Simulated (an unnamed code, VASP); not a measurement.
# Cross-check of CsI between VASP and the unnamed code, part 2 of 2

One calculation is typed for both programs; each brings its own data sets. How far apart do they land? The structure shown is the end of the unnamed-code relaxation below.

VASP 6.6.1 and the unnamed code.

So far: Set-up; the unnamed code: relaxation, HSE06.

### 3. VASP: single point, HSE06

Level of this step: HSE06; plane waves and PAW (Cs_sv, I) (VASP).

The same cell, functional and mesh now go to VASP, with its own data sets.

Lines of VASP's logs that name or quote its potential files are left out.

The run reads the wave functions of an earlier VASP run, which isn't shown here.

The input, INCAR:

```
SYSTEM = CsI
PREC = Accurate
ENCUT = 400
EDIFF = 1E-06
NELM = 100
ISMEAR = 0
SIGMA = 0.01
LREAL = .FALSE.
ALGO = Normal
LHFCALC = .TRUE.
AEXX = 0.25
GGA = PE
HFSCREEN = 0.208
LASPH = .TRUE.
NBANDS = 14
PRECFOCK = Fast
LORBIT = 11
LWAVE = .FALSE.
LCHARG = .FALSE.
KPAR = 8
ISIF = 2
```

The input, POSCAR:

```
CsI
1.0
    4.6380210208      0.0000000000      0.0000000000
    0.0000000000      4.6380210208      0.0000000000
    0.0000000000      0.0000000000      4.6380210208
Cs I
1 1
Direct
    0.0000000000      0.0000000000      0.0000000000
    0.5000000000      0.5000000000      0.5000000000
```

The input, KPOINTS:

```
Automatic mesh
0
Gamma
4 4 4
0 0 0
```

The projector-augmented-wave data sets are Cs_sv and I (PBE family, release 64).

Started as:

```sh
$ mpirun -np 8 vasp_std
```

Numbers of over 12 decimals in the logs are rounded to 6 here.

The log of the run:

```text
[banner, memory and clock lines left out]
running    8 mpi-ranks, on    1 nodes
 distrk:  each k-point on    1 cores,    8 groups
 distr:  one band on    1 cores,    1 groups

 POSCAR found type information on POSCAR CsI
 POSCAR found :  2 types and       2 ions
|                                                                             |
|           W    W    AA    RRRRR   N    N  II  N    N   GGGG   !!!           |
|           W    W   A  A   R    R  NN   N  II  NN   N  G    G  !!!           |
|           W    W  A    A  R    R  N N  N  II  N N  N  G       !!!           |
|           W WW W  AAAAAA  RRRRR   N  N N  II  N  N N  G  GGG   !            |
|           WW  WW  A    A  R   R   N   NN  II  N   NN  G    G                |
|           W    W  A    A  R    R  N    N  II  N    N   GGGG   !!!           |
|                                                                             |
|     For optimal performance we recommend to set                             |
|       NCORE = 2 up to number-of-cores-per-socket                            |
|     NCORE specifies how many cores store one orbital (NPAR=cpu/NCORE).      |
|     This setting can greatly improve the performance of VASP for DFT.       |
|     The default, NCORE=1 might be grossly inefficient on modern             |
|     multi-core architectures or massively parallel machines. Do your        |
|     Unfortunately you need to use the default for GW and RPA                |
|     calculations (for HF NCORE is supported but not extensively tested      |
|     yet).                                                                   |
|                                                                             |

 LDA part: xc-table for (Slater+PW92), standard interpolation
 found WAVECAR, reading the header
 POSCAR, INCAR and KPOINTS ok, starting setup
 FFT: planning ... GRIDC
 FFT: planning ... GRID_SOFT
 FFT: planning ... GRID
 reading WAVECAR
 the WAVECAR file was read successfully
 initial charge from wavefunction
 entering main loop
       N       E                     dE             d eps       ncg     rms          rms(c)
DAV:   1    -0.630704809690E+01   -0.63070E+01   -0.54210E-01   280   0.555E+00    0.364E+00
DAV:   2    -0.630960786082E+01   -0.25598E-02   -0.85297E-03   344   0.564E-01    0.229E+00
DAV:   3    -0.630872534851E+01    0.88251E-03   -0.50527E-04   328   0.157E-01    0.135E+00
DAV:   4    -0.630841390568E+01    0.31144E-03   -0.16382E-04   330   0.885E-02    0.788E-01
DAV:   5    -0.630831152243E+01    0.10238E-03   -0.52769E-05   352   0.528E-02    0.458E-01
DAV:   6    -0.630827975755E+01    0.31765E-04   -0.15004E-05   358   0.293E-02    0.267E-01
DAV:   7    -0.630827012723E+01    0.96303E-05   -0.50186E-06   370   0.173E-02    0.155E-01
DAV:   8    -0.630826797343E+01    0.21538E-05   -0.19100E-06   328   0.108E-02    0.887E-02
DAV:   9    -0.630826800211E+01   -0.28684E-07   -0.65968E-07   218   0.683E-03
   1 F= -.63082680E+01 E0= -.63082680E+01  d E =-.252056E-34
```

From OUTCAR (step 3):

```text
ion  position               nearest neighbor table
   1  0.000  0.000  0.000-
   2  0.500  0.500  0.500-

  LATTYP: Found a simple cubic cell.
 ALAT       =     4.6380210208

 Subroutine GETGRP returns: Found 48 space group operations
 (whereof 48 operations were pure point group operations)

The static configuration has the point symmetry O_h .

 Found     10 irreducible k-points:

   k-points           NKPTS =     10   k-points in BZ     NKDIM =     64   number of bands    NBANDS=     14

   dimension x,y,z NGX =    30 NGY =   30 NGZ =   30
   dimension x,y,z NGXF=    60 NGYF=   60 NGZF=   60

   ENCUT  =  400.0 eV  29.40 Ry    5.42 a.u.   7.56  7.56  7.56*2*pi/ulx,y,z

   NELECT =      16.0000    total number of electrons

 k-points in reciprocal lattice and weights: Automatic mesh
   0.00000000  0.00000000  0.00000000       0.016
   0.25000000  0.00000000  0.00000000       0.094
   0.50000000  0.00000000  0.00000000       0.047
   0.25000000  0.25000000  0.00000000       0.188
   0.50000000  0.25000000  0.00000000       0.188
   0.50000000  0.50000000  0.00000000       0.047
   0.25000000  0.25000000  0.25000000       0.125
   0.50000000  0.25000000  0.25000000       0.188
   0.50000000  0.50000000  0.25000000       0.094
   0.50000000  0.50000000  0.50000000       0.016

  exchange ACFDT corr.  =         0.00000000  see jH, gK, PRB 81, 115126

 average (electrostatic) potential at core
       1 -44.7784       2 -89.6914

 E-fermi :  -0.0689

 k-point     1 :       0.0000    0.0000    0.0000
  band No.  band energies     occupation
    ...
      4      -7.7607      2.00000
      5      -7.7607      2.00000
      6      -0.2554      2.00000
      7      -0.2554      2.00000
      8      -0.2554      2.00000
      9       4.5578      0.00000
     10       5.0595      0.00000
     11       5.0595      0.00000
     12       8.7126      0.00000
     13       8.7126      0.00000
    ...

 k-point     2 :       0.2500    0.0000    0.0000
  band No.  band energies     occupation
    ...
      4      -7.7317      2.00000
      5      -7.7317      2.00000
      6      -1.0645      2.00000
      7      -0.3151      2.00000
      8      -0.3151      2.00000
      9       5.4358      0.00000
     10       5.6702      0.00000
     11       6.2567      0.00000
     12       8.5938      0.00000
     13       8.5938      0.00000
    ...

 k-point     3 :       0.5000    0.0000    0.0000
  band No.  band energies     occupation
    ...
      4      -7.7022      2.00000
      5      -7.7022      2.00000
      6      -1.6840      2.00000
      7      -0.3775      2.00000
      8      -0.3775      2.00000
      9       6.1141      0.00000
     10       7.1548      0.00000
     11       7.4698      0.00000
     12       7.6867      0.00000
     13       8.8173      0.00000
    ...

  Total       -0.0082820     -0.0082820     -0.0082820     -0.0000000     -0.0000000      0.0000000
  in kB       -0.1329995     -0.1329995     -0.1329995     -0.0000000     -0.0000000      0.0000000
  external PRESSURE =      -0.1329995 kB  Pullay stress =       0.0000000 kB

  energy-cutoff  :      400.00
  volume of cell :       99.77
      direct lattice vectors                 reciprocal lattice vectors
     4.638021021  0.000000000  0.000000000     0.215609200  0.000000000  0.000000000
     0.000000000  4.638021021  0.000000000     0.000000000  0.215609200  0.000000000
     0.000000000  0.000000000  4.638021021     0.000000000  0.000000000  0.215609200

 POSITION                                       TOTAL-FORCE (eV/Angst)
 -----------------------------------------------------------------------------------
      0.00000      0.00000      0.00000         0.000000      0.000000      0.000000
      2.31901      2.31901      2.31901         0.000000      0.000000      0.000000
 -----------------------------------------------------------------------------------
    total drift:                                0.000001      0.000001      0.000001

  FREE ENERGIE OF THE ION-ELECTRON SYSTEM (eV)
  ---------------------------------------------------
  free  energy   TOTEN  =        -6.3082680021 eV

  energy  without entropy=       -6.3082680021  energy(sigma->0) =       -6.30826800

 total charge
# of ion       s       p       d       tot
------------------------------------------
    1        2.146   4.738   0.021   6.905
    2        1.493   2.918   0.001   4.412
--------------------------------------------------
tot          3.639   7.656   0.023  11.318

[... 3 further parts left out ...]
```

The run ends at a pressure of -0.01 GPa.

### 4. Comparison

Known differences besides the potentials themselves: exact exchange at q = 0 is treated differently, which shows on coarse meshes; VASP keeps PBE cores, the unnamed code makes them for the functional; fixed occupations in the unnamed code, narrow Gaussian smearing in VASP; the data sets hold 26 valence electrons in the unnamed code (on its default PAW (the set named soft_2) files) and 16 in VASP; the cutoff is 420 eV in the unnamed code and 400 eV in VASP; the unnamed code's pressure holds a Pulay correction, VASP's none; VASP takes a coarser grid for exact exchange (PRECFOCK = Fast). Total energies have different zeros and are not compared.

The two programs side by side:

```
              quantity  unnamed  VASP  difference
        pressure (GPa)    0.00  -0.01       +0.01
gap on the k mesh (eV)   4.729  4.711      +0.018
```

A gap on the mesh is an upper bound, since the band edges may lie between its points.

### 5. Summary of results

```json
{"difference in gap on the k mesh (single point, HSE06)": "0.018 eV"}
```

**Reading.** The difference in gap on the k mesh is 0.018 eV (single point, HSE06), within the 0.08 eV picked in this series as the mark of a large difference. The data sets hold unlike numbers of valence electrons (26 in the unnamed code and 16 in VASP), so part of the differences may come from the potentials. 1 further pair of this series is not shown here. How closely two codes agree says nothing of how well the functional describes the real material.

[Lines on the potential files, build, host, timing and source positions are cut from VASP's logs without a mark.]

[Logs are printed without paths, hosts, clocks, repeated set-up lines and the standing remarks that a program may print on its own settings, such as how far it seeks lower states.]

[Hosts, paths, dates, database ids (printed as entryN), source tags and the programs' standing remarks are cut or masked in the printed files.]

[VASP runs that did not converge can be left out without a line of their own.]
